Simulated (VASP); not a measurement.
# Nb3Cl8: structure and properties in VASP, part 2 of 7

Aim: relax Nb3Cl8, then compute properties on the relaxed cell. The start is a computed cell from the Materials Project.

VASP 6.6.1, plane waves and PAW; the level of theory is named at each step.

So far: Set-up; Relaxing cell and atoms (PBEsol).

## Step 2: Relaxing cell and atoms (PBEsol) (continued)

Level of this step: PBEsol; plane waves and PAW (Nb_sv, Cl) (VASP).

OUTCAR, selected parts (step 2):

```text
ion  position               nearest neighbor table
   1  0.529  0.058  0.246-  17 2.45  18 2.45   7 2.46  11 2.55  12 2.55   9 2.67   2 2.81   3 2.81

  LATTYP: Found a hexagonal cell.
 ALAT       =     6.8012990154
 C/A-ratio  =     1.8772780919

 Subroutine GETGRP returns: Found 12 space group operations
 (whereof 12 operations were pure point group operations)

The static configuration has the point symmetry D_3d.

 Found     10 irreducible k-points:

   k-points           NKPTS =     10   k-points in BZ     NKDIM =     10   number of bands    NBANDS=    117

   dimension x,y,z NGX =    48 NGY =   48 NGZ =   84
   dimension x,y,z NGXF=    96 NGYF=   96 NGZF=  168

   ENCUT  =  400.0 eV  29.40 Ry    5.42 a.u.  11.09 11.09 20.82*2*pi/ulx,y,z

   NELECT =     190.0000    total number of electrons

 k-points in reciprocal lattice and weights: Automatic mesh
   0.00000000  0.00000000  0.00000000       0.020
   0.20000000  0.00000000  0.00000000       0.120
   0.40000000  0.00000000  0.00000000       0.120
   0.20000000  0.20000000  0.00000000       0.120
   0.40000000  0.20000000  0.00000000       0.120
   0.00000000  0.00000000  0.50000000       0.020
   0.20000000  0.00000000  0.50000000       0.120
   0.40000000  0.00000000  0.50000000       0.120
   0.20000000  0.20000000  0.50000000       0.120
   0.40000000  0.20000000  0.50000000       0.120

 average (electrostatic) potential at core
       1 -84.0561       2 -84.0561       3 -84.0561       4 -84.0561       5 -84.0561
       6 -84.0561       7 -92.7737       8 -92.7737       9 -92.0334      10 -92.0334
      11 -91.4003      12 -91.4003      13 -91.4003      14 -91.4003      15 -91.4003
      16 -91.4003      17 -91.7775      18 -91.7775      19 -91.7775      20 -91.7775
      21 -91.7775      22 -91.7775

 E-fermi :   5.3448

 k-point     1 :       0.0000    0.0000    0.0000
  band No.  band energies     occupation
    ...
     90       3.5862      2.00000
     91       4.0648      2.00000
     92       4.0648      2.00000
     93       4.1481      2.00000
     94       4.1481      2.00000
     95       5.4002      0.11710
     96       5.6229      0.00000
     97       6.2496      0.00000
     98       6.2496      0.00000
     99       6.2572      0.00000
    ...

 k-point     2 :       0.2000    0.0000    0.0000
  band No.  band energies     occupation
    ...
     91       4.0906      2.00000
     92       4.1202      2.00000
     93       4.1600      2.00000
     94       4.1983      2.00000
     95       5.3596      0.67561
     96       5.5317      0.00000
     97       6.2787      0.00000
     98       6.2838      0.00000
     99       6.2924      0.00000
    100       6.3342      0.00000
    ...

 k-point     3 :       0.4000    0.0000    0.0000
  band No.  band energies     occupation
    ...
     92       4.1509      2.00000
     93       4.2074      2.00000
     94       4.2802      2.00000
     95       5.2639      1.97788
     96       5.3332      1.25896
     97       6.3161      0.00000
     98       6.3229      0.00000
     99       6.3899      0.00000
    100       6.4297      0.00000
    101       6.9129      0.00000
    ...

  Total       -0.0093516     -0.0093516     -0.0221691      0.0000000     -0.0000000     -0.0000000
  in kB       -0.0306177     -0.0306177     -0.0725826      0.0000000     -0.0000000     -0.0000000
  external PRESSURE =      -0.0446060 kB  Pullay stress =       0.0000000 kB

  energy-cutoff  :      400.00
  volume of cell :      489.36
      direct lattice vectors                 reciprocal lattice vectors
     6.685565046 -0.000000000 -0.000000000     0.149575988  0.086357737  0.000000000
    -3.342782523  5.789869168 -0.000000000     0.000000000  0.172715474  0.000000000
    -0.000000000 -0.000000000 12.642088762     0.000000000  0.000000000  0.079100853

 POSITION                                       TOTAL-FORCE (eV/Angst)
 -----------------------------------------------------------------------------------
      3.34278      0.31692      3.10339         0.000000      0.002046      0.003081
      4.73971      2.73647      3.10339        -0.001772     -0.001023      0.003081
      1.94585      2.73647      3.10339         0.001772     -0.001023      0.003081
     -0.00000      5.47295      9.53870        -0.000000     -0.002046     -0.003081
      1.39693      3.05340      9.53870        -0.001772      0.001023     -0.003081
     -1.39693      3.05340      9.53870         0.001772      0.001023     -0.003081
      3.34278      1.92996      1.30137        -0.000000     -0.000000     -0.000422
     -0.00000      3.85991     11.34071         0.000000      0.000000      0.000422
     -0.00000      3.85991      4.43530        -0.000000      0.000000      0.000082
      3.34278      1.92996      8.20679         0.000000     -0.000000     -0.000082
      1.69206      4.83683      1.76907         0.003299      0.001905      0.000342
     -1.69206      4.83683      1.76907        -0.003299      0.001905      0.000342
     -0.00000      1.90609      1.76907         0.000000     -0.003809      0.000342
      5.03484      0.95304     10.87302         0.003299     -0.001905     -0.000342
      1.65072      0.95304     10.87302        -0.003299     -0.001905     -0.000342
      3.34278      3.88378     10.87302        -0.000000      0.003809     -0.000342
      1.69562      0.97897      4.73811        -0.002219     -0.001281     -0.003377
      4.98995      0.97897      4.73811         0.002219     -0.001281     -0.003377
      3.34278      3.83194      4.73811        -0.000000      0.002563     -0.003377
     -1.64716      4.81090      7.90398        -0.002219      0.001281      0.003377
      1.64716      4.81090      7.90398         0.002219      0.001281      0.003377
     -0.00000      1.95793      7.90398         0.000000     -0.002563      0.003377
 -----------------------------------------------------------------------------------
    total drift:                                0.000000      0.000000      0.000000

  FREE ENERGIE OF THE ION-ELECTRON SYSTEM (eV)
  ---------------------------------------------------
  free  energy   TOTEN  =      -127.2772012912 eV

  energy  without entropy=     -127.2492727681  energy(sigma->0) =     -127.26323703

 reached required accuracy - stopping structural energy minimisation

 total charge
# of ion       s       p       d       tot
------------------------------------------
    1        2.144   6.019   2.468  10.631
    2        2.144   6.019   2.468  10.631
    3        2.144   6.019   2.468  10.631
    4        2.144   6.019   2.468  10.631
    5        2.144   6.019   2.468  10.631
    6        2.144   6.019   2.468  10.631
    7        1.597   3.473   0.000   5.071
    8        1.597   3.473   0.000   5.071
    9        1.589   3.504   0.000   5.092
   10        1.589   3.504   0.000   5.092
   11        1.590   3.509   0.000   5.099
   12        1.590   3.509   0.000   5.099
   13        1.590   3.509   0.000   5.099
   14        1.590   3.509   0.000   5.099
   15        1.590   3.509   0.000   5.099
   16        1.590   3.509   0.000   5.099
   17        1.596   3.497   0.000   5.093
   18        1.596   3.497   0.000   5.093
   19        1.596   3.497   0.000   5.093
   20        1.596   3.497   0.000   5.093
   21        1.596   3.497   0.000   5.093
   22        1.596   3.497   0.000   5.093
--------------------------------------------------
tot         38.356  92.102  14.810 145.268

[... 3 further parts left out ...]
```

CONTCAR:

```
Nb3Cl8
   1.00000000000000
     6.6855650457556779   -0.0000000000000000   -0.0000000000000000
    -3.3427825228778389    5.7898691683056995   -0.0000000000000000
    -0.0000000000000000   -0.0000000000000000   12.6420887622668285
  Nb              Cl
     6    16
Direct
     0.5273686815175841    0.0547373630351682    0.2454809153398337
     0.9452626369648319    0.4726313184824160    0.2454809153398337
     0.5273686815175840    0.4726313184824160    0.2454809153398337
     0.4726313184824160    0.9452626369648319    0.7545190846601664
     0.4726313184824160    0.5273686815175841    0.7545190846601664
     0.0547373630351681    0.5273686815175841    0.7545190846601664
     0.6666666699999979    0.3333333300000021    0.1029398266718161
     0.3333333300000021    0.6666666699999979    0.8970601733281840
     0.3333333300000021    0.6666666699999979    0.3508361438339846
     0.6666666699999979    0.3333333300000021    0.6491638561660150
     0.6707891619450128    0.8353945859725032    0.1399348958241635
     0.1646054140274968    0.8353945859725032    0.1399348958241635
     0.1646054140274966    0.3292108380549870    0.1399348958241635
     0.8353945859725030    0.1646054140274966    0.8600651041758365
     0.3292108380549871    0.1646054140274966    0.8600651041758365
     0.8353945859725032    0.6707891619450128    0.8600651041758365
     0.3381653616216477    0.1690826808108237    0.3747884694301403
     0.8309173191891759    0.1690826808108237    0.3747884694301403
     0.8309173191891761    0.6618346383783527    0.3747884694301403
     0.1690826808108239    0.8309173191891761    0.6252115305698595
     0.6618346383783524    0.8309173191891762    0.6252115305698595
     0.1690826808108237    0.3381653616216473    0.6252115305698595
```

The k-mesh is coarse for a metal. The bonds form layers, held to each other by dispersion, which PBEsol lacks, so the spacing between them is unreliable. The PAW data sets were made with PBE, which is usual practice but a small mismatch for other functionals. The run keeps the 12 symmetry operations of its start, so it cannot find a distortion of lower symmetry.

Step by step:

| step | energy less that of the first step (eV) | largest force (eV/Å) | pressure (GPa) | volume (Å³) |
| --- | --- | --- | --- | --- |
| 1 | 0.0000 | 0.7721 | -3.68 | 511.49 |
| 2 | 0.0235 | 0.8692 | 4.45 | 472.93 |
| 3 | -0.2868 | 0.4159 | -0.05 | 491.93 |
| 4 | -0.2868 | 0.4234 | 0.03 | 491.55 |
| 5 | -0.3068 | 0.1103 | 0.05 | 489.68 |
| 6 | -0.3077 | 0.0855 | 0.03 | 490.01 |
| 7 | -0.3105 | 0.0489 | -0.08 | 490.20 |
| 8 | -0.3112 | 0.0548 | -0.17 | 490.35 |
| 9 | -0.3119 | 0.0415 | 0.09 | 488.92 |
| 10 | -0.3121 | 0.0272 | 0.01 | 489.34 |
| 11 | -0.3123 | 0.0108 | 0.01 | 489.30 |
| 12 | -0.3123 | 0.0103 | 0.01 | 489.29 |
| 13 | -0.3123 | 0.0121 | 0.01 | 489.30 |
| 14 | -0.3123 | 0.0042 | 0.00 | 489.36 |

| conventional cell, symmetrised | before | after | change |
| --- | --- | --- | --- |
| a (Å) | 6.801 | 6.686 | -1.7 % |
| b (Å) | 6.801 | 6.686 | -1.7 % |
| c (Å) | 12.768 | 12.642 | -1.0 % |
| volume (Å³/atom) | 23.25 | 22.24 | -4.3 % |

The atoms that moved most (Å, as changes of fractional coordinates times the final cell):

| atom | dx | dy | dz | length |
| --- | --- | --- | --- | --- |
| Cl7 | 0.000 | 0.000 | 0.027 | 0.027 |
| Cl8 | 0.000 | 0.000 | -0.027 | 0.027 |
| Nb2 | 0.015 | 0.009 | -0.004 | 0.018 |
| Nb6 | -0.015 | -0.009 | 0.004 | 0.018 |
| Nb4 | 0.000 | 0.018 | 0.004 | 0.018 |
| Nb1 | 0.000 | -0.018 | -0.004 | 0.018 |
| Nb3 | -0.015 | 0.009 | -0.004 | 0.018 |
| Nb5 | 0.015 | -0.009 | 0.004 | 0.018 |

The relaxed structure:

```cif
data_structure
_symmetry_space_group_name_H-M 'P 1'
_symmetry_Int_Tables_number 1
_cell_length_a 6.6856
_cell_length_b 6.6856
_cell_length_c 12.6421
_cell_angle_alpha 90.000
_cell_angle_beta 90.000
_cell_angle_gamma 120.000
_cell_volume 489.36
loop_
_atom_site_label
_atom_site_type_symbol
_atom_site_fract_x
_atom_site_fract_y
_atom_site_fract_z
_atom_site_occupancy
Nb1 Nb 0.52737 0.05474 0.24548 1
Nb2 Nb 0.94526 0.47263 0.24548 1
Nb3 Nb 0.52737 0.47263 0.24548 1
Nb4 Nb 0.47263 0.94526 0.75452 1
Nb5 Nb 0.47263 0.52737 0.75452 1
Nb6 Nb 0.05474 0.52737 0.75452 1
Cl7 Cl 0.66667 0.33333 0.10294 1
Cl8 Cl 0.33333 0.66667 0.89706 1
Cl9 Cl 0.33333 0.66667 0.35084 1
Cl10 Cl 0.66667 0.33333 0.64916 1
Cl11 Cl 0.67079 0.83539 0.13993 1
Cl12 Cl 0.16461 0.83539 0.13993 1
Cl13 Cl 0.16461 0.32921 0.13993 1
Cl14 Cl 0.83539 0.16461 0.86007 1
Cl15 Cl 0.32921 0.16461 0.86007 1
Cl16 Cl 0.83539 0.67079 0.86007 1
Cl17 Cl 0.33817 0.16908 0.37479 1
Cl18 Cl 0.83092 0.16908 0.37479 1
Cl19 Cl 0.83092 0.66183 0.37479 1
Cl20 Cl 0.16908 0.83092 0.62521 1
Cl21 Cl 0.66183 0.83092 0.62521 1
Cl22 Cl 0.16908 0.33817 0.62521 1
```

This step gave:

- electrons: 190
- bands: 117
- irreducible k-points: 10
- symmetry operations: 12
- free energy (TOTEN): -127.2772 eV
- energy at zero smearing: -127.2632 eV
- Fermi energy: 5.345 eV
- pressure: -0.004461 GPa
- metallic: yes
- SCF cycles over all ionic steps: 182

It ends with a largest force of 0.004 eV/Å and a pressure of 0.00 GPa.

Measured cost of this study's runs, whether or not they are used above (VASP, PBEsol, Nb3Cl8, 22 atoms, cutoff 400 eV), all on 8 MPI ranks of Intel Xeon Platinum 8488C (Sapphire Rapids), shared host:

| run | k-mesh | runs | wall time |
| --- | --- | --- | --- |
| cell relaxation | 5×5×2 | 2 | 6.1 to 37 min each |
| SCF | 5×5×2 | 1 | 6.3 min |
| SCF and bands | 5×5×2 | 1 | 31 min |
| SCF and DOS | 7×7×3 | 1 | 14 min |
| SCF and optical response | 7×7×3 | 1 | 19 min |

(Part 2 of 7 ends here.)

[Lines on the potential files, build, host, timing and source positions are cut from VASP's logs without a mark.]

[Logs are printed without paths, hosts, clocks, repeated set-up lines and the standing remarks that a program may print on its own settings, such as how far it seeks lower states.]

[Hosts, paths, dates, database ids (printed as entryN), source tags and the programs' standing remarks are cut or masked in the printed files.]

[A measured line is paired with the nearest computed mode of its activity, which favours agreement.]

[In band tables of VASP the shares of atoms and orbitals are scaled to a sum of 1 inside the atoms' spheres.]
